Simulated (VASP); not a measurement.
# CsLiMoO4 (F-43m) in VASP: single point with LDA

Aim: the single point of CsLiMoO4 with LDA.

Program: VASP 6.6.1. These are calculated values, not measurements. Logs are shortened: lines on timing, memory, paths and dates and some standing lists are left out, and cuts for length are marked.

### 1 The cell of the first run

The structure is cubic, space group F-43m (No. 216). Conventional cell: a = 8.253 Å, b = 8.253 Å, c = 8.253 Å, α = 90.00°, β = 90.00°, γ = 90.00°. Cs (site symmetry -43m) has 12 O at 3.43 Å and 4 Li at 3.57 Å and 6 Mo at 4.13 Å within 4.5 Å. Li (site symmetry -43m) has 4 O at 1.82 Å within 2.4 Å. Mo (site symmetry -43m) has 4 O at 1.75 Å within 2.3 Å. O (site symmetry 3m) has 1 Mo at 1.75 Å and 1 Li at 1.82 Å within 2.3 Å.

### 2 Single point, LDA

Input file INCAR:

```
SYSTEM = CsLiMoO4
PREC     = Accurate       ! precision mode
ENCUT    = 520            ! plane-wave cutoff, eV
EDIFF    = 1E-6           ! SCF threshold, eV
ISMEAR   = 0              ! smearing method
SIGMA    = 0.02           ! smearing width, eV
LREAL    = .False.        ! projectors in reciprocal space
LASPH    = .True.         ! aspherical terms in the spheres
NELM     = 80             ! most SCF steps
ALGO     = Normal         ! electronic algorithm
ISIF     = 2              ! what is computed and relaxed
LWAVE    = .False.        ! write WAVECAR
LCHARG   = .False.        ! write CHGCAR
NBANDS   = 34             ! bands
```

Input file KPOINTS:

```
regular mesh
0
Gamma
  4 4 4
  0 0 0
```

Input file POSCAR:

```
CsLiMoO4
1.0
    0.0000000000      4.1264723280      4.1264723280
    4.1264723280      0.0000000000      4.1264723280
    4.1264723280      4.1264723280      0.0000000000
Cs Li Mo O
1 1 1 4
Direct
    0.7500000000      0.7500000000      0.7500000000
    0.5000000000      0.5000000000      0.5000000000
    0.2500000000      0.2500000000      0.2500000000
    0.8819323147      0.3726892284      0.3726892284
    0.3726892284      0.3726892284      0.8819323147
    0.3726892284      0.8819323147      0.3726892284
    0.3726892284      0.3726892284      0.3726892284
```

Potentials or basis: VASP PAW LDA potentials, release 64 (Cs_sv, Li_sv, Mo_sv, O).

Launch:

```bash
$ cat potpaw_LDA.64/Cs_sv/POTCAR potpaw_LDA.64/Li_sv/POTCAR potpaw_LDA.64/Mo_sv/POTCAR potpaw_LDA.64/O/POTCAR > POTCAR
$ mpirun -np 1 vasp_std > vasp.out
```

OUTCAR:

```text
SYSTEM = CsLiMoO4
   PREC = Accurate
   ENCUT = 520
   EDIFF = 1E-6
   ISMEAR = 0
   LREAL = .False.
   LASPH = .True.
   NELM = 80
   ISIF = 2

 ion  position               nearest neighbor table
   1  0.750  0.750  0.750-
   2  0.500  0.500  0.500-   5 1.82   4 1.82   6 1.82   7 1.82
   3  0.250  0.250  0.250-   7 1.75   5 1.75   6 1.75   4 1.75
   4  0.882  0.373  0.373-   3 1.75   2 1.82
   5  0.373  0.373  0.882-   3 1.75   2 1.82
   6  0.373  0.882  0.373-   3 1.75   2 1.82
   7  0.373  0.373  0.373-   3 1.75   2 1.82

  LATTYP: Found a face centered cubic cell.
 ALAT       =     8.2529446560

  Lattice vectors:

 A1 = (   0.0000000000,   4.1264723280,   4.1264723280)
 A2 = (   4.1264723280,   0.0000000000,   4.1264723280)
 A3 = (   4.1264723280,   4.1264723280,   0.0000000000)

Analysis of symmetry for initial positions (statically):
=====================================================================
 Subroutine PRICEL returns:
 Original cell was already a primitive cell.

 Routine SETGRP: Setting up the symmetry group for a
 face centered cubic supercell.

 Subroutine GETGRP returns: Found 24 space group operations
 (whereof 24 operations were pure point group operations)
 out of a pool of 48 trial point group operations.

The static configuration has the point symmetry T_d .

Analysis of symmetry for dynamics (positions and initial velocities):
=====================================================================
 Subroutine PRICEL returns:
 Original cell was already a primitive cell.

 Routine SETGRP: Setting up the symmetry group for a
 face centered cubic supercell.

 Subroutine GETGRP returns: Found 24 space group operations
 (whereof 24 operations were pure point group operations)
 out of a pool of 48 trial point group operations.

The dynamic configuration has the point symmetry T_d .

 Subroutine INISYM returns: Found 24 space group operations
 (whereof 24 operations are pure point group operations),
 and found     1 'primitive' translations

----------------------------------------------------------------------------------------

                                     Primitive cell

  volume of cell :     140.5293

  direct lattice vectors                    reciprocal lattice vectors
     0.000000000  4.126472328  4.126472328    -0.121168873  0.121168873  0.121168873
     4.126472328  0.000000000  4.126472328     0.121168873 -0.121168873  0.121168873
     4.126472328  4.126472328  0.000000000     0.121168873  0.121168873 -0.121168873

  length of vectors
     5.835713131  5.835713131  5.835713131     0.209870644  0.209870644  0.209870644

  position of ions in fractional coordinates (direct lattice)
     0.750000000  0.750000000  0.750000000
     0.500000000  0.500000000  0.500000000
     0.250000000  0.250000000  0.250000000
     0.881932315  0.372689228  0.372689228
     0.372689228  0.372689228  0.881932315
     0.372689228  0.881932315  0.372689228
     0.372689228  0.372689228  0.372689228

  ion indices of the primitive-cell ions
   primitive index   ion index
                 1           1
                 2           2
                 3           3
                 4           4
                 5           5
                 6           6
                 7           7

----------------------------------------------------------------------------------------

 KPOINTS: regular mesh

Automatic generation of k-mesh.
 Grid dimensions read from file:
 generate k-points for:    4    4    4

 Generating k-lattice:

  Cartesian coordinates                     Fractional coordinates (reciprocal lattice)
    -0.030292218  0.030292218  0.030292218     0.250000000  0.000000000  0.000000000
     0.030292218 -0.030292218  0.030292218     0.000000000  0.250000000  0.000000000
     0.030292218  0.030292218 -0.030292218     0.000000000  0.000000000  0.250000000

  Length of vectors
     0.052467661  0.052467661  0.052467661

  Shift w.r.t. Gamma in fractional coordinates (k-lattice)
     0.000000000  0.000000000  0.000000000

 Subroutine IBZKPT returns following result:
 ===========================================

 Found      8 irreducible k-points:

 Following reciprocal coordinates:
            Coordinates               Weight
  0.000000  0.000000  0.000000      1.000000
  0.250000  0.000000  0.000000      8.000000
  0.500000  0.000000  0.000000      4.000000
  0.250000  0.250000  0.000000      6.000000
  0.500000  0.250000  0.000000     24.000000
 -0.250000  0.250000  0.000000     12.000000
  0.500000  0.500000  0.000000      3.000000
 -0.250000  0.500000  0.250000      6.000000
   k-points           NKPTS =      8   k-points in BZ     NKDIM =      8   number of bands    NBANDS=     34
   number of dos      NEDOS =    301   number of ions     NIONS =      7
   total plane-waves  NPLWV = 110592
   dimension x,y,z NGX =    48 NGY =   48 NGZ =   48
   dimension x,y,z NGXF=    96 NGYF=   96 NGZF=   96
   ions per type =               1   1   1   4
   NGX,Y,Z   is equivalent  to a cutoff of  13.67, 13.67, 13.67 a.u.
   NGXF,Y,Z  is equivalent  to a cutoff of  27.35, 27.35, 27.35 a.u.
 SYSTEM =  CsLiMoO4
   PREC   = accura    normal or accurate (medium, high low for compatibility)
   ISTART =      0    job   : 0-new  1-cont  2-samecut
   ICHARG =      2    charge: 1-file 2-atom 10-const
   ISPIN  =      1    spin polarized calculation?
   LNONCOLLINEAR =      F non collinear calculations
   LSORBIT =      F    spin-orbit coupling
   LASPH  =      T    aspherical Exc in radial PAW
   ENCUT  =  520.0 eV  38.22 Ry    6.18 a.u.  10.85 10.85 10.85*2*pi/ulx,y,z
   NELM   =     80;   NELMIN=  2; NELMDL= -5     # of ELM steps
   EDIFF  = 0.1E-05   stopping-criterion for ELM
   LREAL  =      F    real-space projection
   EDIFFG = 0.1E-04   stopping-criterion for IOM
   NSW    =      0    number of steps for IOM
   IBRION =     -1    ionic relax: 0-MD 1-quasi-New 2-CG
   NFREE  =      0    steps in history (QN), initial steepest desc. (CG)
   ISIF   =      2    stress and relaxation
   ISYM   =      2    0-nonsym 1-usesym 2-fastsym
   POTIM  = 0.5000    time-step for ionic-motion
   TEBEG  =    0.0;   TEEND  =   0.0 temperature during run
   PSTRESS=    0.0 pullay stress
   NELECT =      50.0000    total number of electrons
   NUPDOWN=      -1.0000    fix difference up-down
   EMIN   =  10.00;   EMAX   =-10.00  energy-range for DOS
   EFERMI =   0.00;   METHOD = LEGACY
   ISMEAR =     0;   SIGMA  =   0.02  broadening in eV -4-tet -1-fermi 0-gaus
   EFERMI_NEDOS =   21; number of points for ismear=-14 and -15
   IALGO  =     38    algorithm
   IMIX   =      4    mixing-type and parameters
     AMIX     =   0.40;   BMIX     =  1.00
     AMIX_MAG =   1.60;   BMIX_MAG =  1.00
  volume/ion in A,a.u.               =      20.08       135.48
  Fermi-wavevector in a.u.,A,eV,Ry     =   1.160048  2.192173 18.309509  1.345711
  Thomas-Fermi vector in A             =   2.296634
   LORBIT       =      0    0 simple, 1 ext, 2 COOP (PROOUT), +10 PAW based schemes
   GGA     = CA    functional components
   LHFCALC =     F    Hartree Fock is set to
   AEXX    =    0.0000 exact exchange contribution
   IVDW    =     0    specifies the selected vdW correction
   LEPSILON=     F    determine dielectric tensor
   LRPA    =     F    only Hartree local field effects (RPA)
 non-spin polarized calculation
 Gauss-broadening in eV      SIGMA  =   0.02
  energy-cutoff  :      520.00
  volume of cell :      140.53
 maximum number of plane-waves:      3828
 NGX is ok and might be reduce to    48
   NGX = 21   NGY = 21   NGZ = 21

 number of electron      50.0000008 magnetization

 Free energy of the ion-electron system (eV)
  ---------------------------------------------------
  ext. energy  EPLUGINS =         0.00000000
  ---------------------------------------------------
  free energy    TOTEN  =       -53.08705728 eV

  energy without entropy =      -53.08705728  energy(sigma->0) =      -53.08705728

 E-fermi :  -0.6928     XC(G=0):  -8.5436

 val. band max:       -0.9118009826   @ k =   0.5000   0.0000   0.0000
 cond. band min:       3.5731848675   @ k =   0.5000   0.5000   0.0000
 fundamental gap:      4.4849858502
 Fermi energy:        -0.6928472933

 k-point     1 :       0.0000    0.0000    0.0000
  band No.  band energies     occupation
      1     -60.7425      2.00000
      2     -40.9795      2.00000
      3     -35.3397      2.00000
      4     -35.3397      2.00000
      5     -35.3397      2.00000
      6     -19.8183      2.00000
[... 26 lines left out ...]
     33       7.0529      0.00000
     34       7.0529      0.00000

 k-point     2 :       0.2500    0.0000    0.0000
  band No.  band energies     occupation
      1     -60.7425      2.00000
      2     -40.9795      2.00000
      3     -35.3397      2.00000
      4     -35.3397      2.00000
      5     -35.3397      2.00000
      6     -19.8112      2.00000
[... 26 lines left out ...]
     33       7.2195      0.00000
     34       7.2195      0.00000

 k-point     3 :       0.5000    0.0000    0.0000
  band No.  band energies     occupation
      1     -60.7425      2.00000
      2     -40.9795      2.00000
      3     -35.3398      2.00000
      4     -35.3397      2.00000
      5     -35.3397      2.00000
      6     -19.8040      2.00000
[... 26 lines left out ...]
     33       7.3767      0.00000
     34       7.3767      0.00000

 k-point     4 :       0.2500    0.2500    0.0000
  band No.  band energies     occupation
      1     -60.7425      2.00000
      2     -40.9795      2.00000
      3     -35.3397      2.00000
      4     -35.3397      2.00000
      5     -35.3397      2.00000
      6     -19.8094      2.00000
[... 26 lines left out ...]
     33       7.3440      0.00000
     34       7.3460      0.00000

 k-point     5 :       0.5000    0.2500    0.0000
  band No.  band energies     occupation
      1     -60.7425      2.00000
      2     -40.9795      2.00000
      3     -35.3398      2.00000
      4     -35.3397      2.00000
      5     -35.3397      2.00000
      6     -19.8028      2.00000
[... 26 lines left out ...]
     33       7.2996      0.00000
     34       7.5871      0.00000

 k-point     6 :      -0.2500    0.2500    0.0000
  band No.  band energies     occupation
      1     -60.7425      2.00000
      2     -40.9795      2.00000
      3     -35.3398      2.00000
      4     -35.3397      2.00000
      5     -35.3397      2.00000
      6     -19.8046      2.00000
[... 26 lines left out ...]
     33       6.9481      0.00000
     34       7.5065      0.00000

 k-point     7 :       0.5000    0.5000    0.0000
  band No.  band energies     occupation
      1     -60.7425      2.00000
      2     -40.9796      2.00000
      3     -35.3398      2.00000
      4     -35.3398      2.00000
      5     -35.3398      2.00000
      6     -19.8017      2.00000
[... 26 lines left out ...]
     33       7.8651      0.00000
     34       7.8922      0.00000

 k-point     8 :      -0.2500    0.5000    0.2500
  band No.  band energies     occupation
      1     -60.7425      2.00000
      2     -40.9796      2.00000
      3     -35.3398      2.00000
      4     -35.3398      2.00000
      5     -35.3398      2.00000
      6     -19.8011      2.00000
[... 26 lines left out ...]
     33       7.4189      0.00000
     34       7.6842      0.00000

------------------------ aborting loop because EDIFF is reached ----------------------------------------

  FORCE on cell =-STRESS in cart. coord.  units (eV):
  Direction    XX          YY          ZZ          XY          YZ          ZX
  --------------------------------------------------------------------------------------
  -------------------------------------------------------------------------------------
  Total        0.4326427      0.4326427      0.4326427      0.0000000      0.0000000      0.0000000
  in kB        4.9325683      4.9325683      4.9325683      0.0000000      0.0000000      0.0000000
  external PRESSURE =       4.9325683 kB  Pullay stress =       0.0000000 kB

 VOLUME and BASIS-vectors are now :
 -----------------------------------------------------------------------------
  energy-cutoff  :      520.00
  volume of cell :      140.53
      direct lattice vectors                 reciprocal lattice vectors
     0.000000000  4.126472328  4.126472328    -0.121168873  0.121168873  0.121168873
     4.126472328  0.000000000  4.126472328     0.121168873 -0.121168873  0.121168873
     4.126472328  4.126472328  0.000000000     0.121168873  0.121168873 -0.121168873

 POSITION                                       TOTAL-FORCE (eV/Angst)
 -----------------------------------------------------------------------------------
      6.18971      6.18971      6.18971        -0.000000     -0.000000     -0.000000
      4.12647      4.12647      4.12647        -0.000000     -0.000000     -0.000000
      2.06324      2.06324      2.06324        -0.000000     -0.000000     -0.000000
      3.07578      5.17716      5.17716         0.114478     -0.114478     -0.114478
      5.17716      5.17716      3.07578        -0.114478     -0.114478      0.114478
      5.17716      3.07578      5.17716        -0.114478      0.114478     -0.114478
      3.07578      3.07578      3.07578         0.114478      0.114478      0.114478
 -----------------------------------------------------------------------------------
    total drift:                                0.000001      0.000001      0.000001

  FREE ENERGIE OF THE ION-ELECTRON SYSTEM (eV)
  ---------------------------------------------------
  free  energy   TOTEN  =       -53.0870572754 eV

  energy  without entropy=      -53.0870572754  energy(sigma->0) =      -53.08705728
```

Run time: 43 s. Hardware: 1 thread of Intel Xeon Platinum 8259CL at 2.50GHz (Skylake/Cascade Lake), shared host; peak memory 0.27 GiB.

Results:

```
Free energy            : -53.0871 eV
Largest force          : 0.198 eV/Å
Band gap on the k mesh : 4.49 eV (least direct gap 4.53 eV)
```

Forces on the atoms (eV/Å):
```
Cs   0.000  0.000  0.000
Li   0.000  0.000  0.000
Mo   0.000  0.000  0.000
O    0.114 -0.114 -0.114
O   -0.114 -0.114  0.114
O   -0.114  0.114 -0.114
O    0.114  0.114  0.114
```

Levels at points of the mesh, in eV from the valence-band top:
| k point | band 21 | band 22 | band 23 | band 24 | band 25 | band 26 | band 27 | band 28 | band 29 | band 30 |
| --- | --- | --- | --- | --- | --- | --- | --- | --- | --- | --- |
| (0.00, 0.00, 0.00) | -1.35 | -1.35 | -0.01 | -0.01 | -0.01 | 4.52 | 4.68 | 4.68 | 6.83 | 6.83 |
| (0.50, 0.00, 0.00) | -0.93 | -0.82 | -0.54 | -0.54 | 0.00 | 4.89 | 4.89 | 5.73 | 6.64 | 6.75 |
| (0.50, 0.50, 0.00) | -0.56 | -0.49 | -0.49 | -0.38 | -0.38 | 4.49 | 5.17 | 5.98 | 6.49 | 6.49 |

Caveat: the cutoff is under 1.25 times the usual one of these potentials, so pressure, stress and relaxed cells hold a basis-set (Pulay) error; spin-orbit coupling is left out, which moves the levels of the heavy elements.
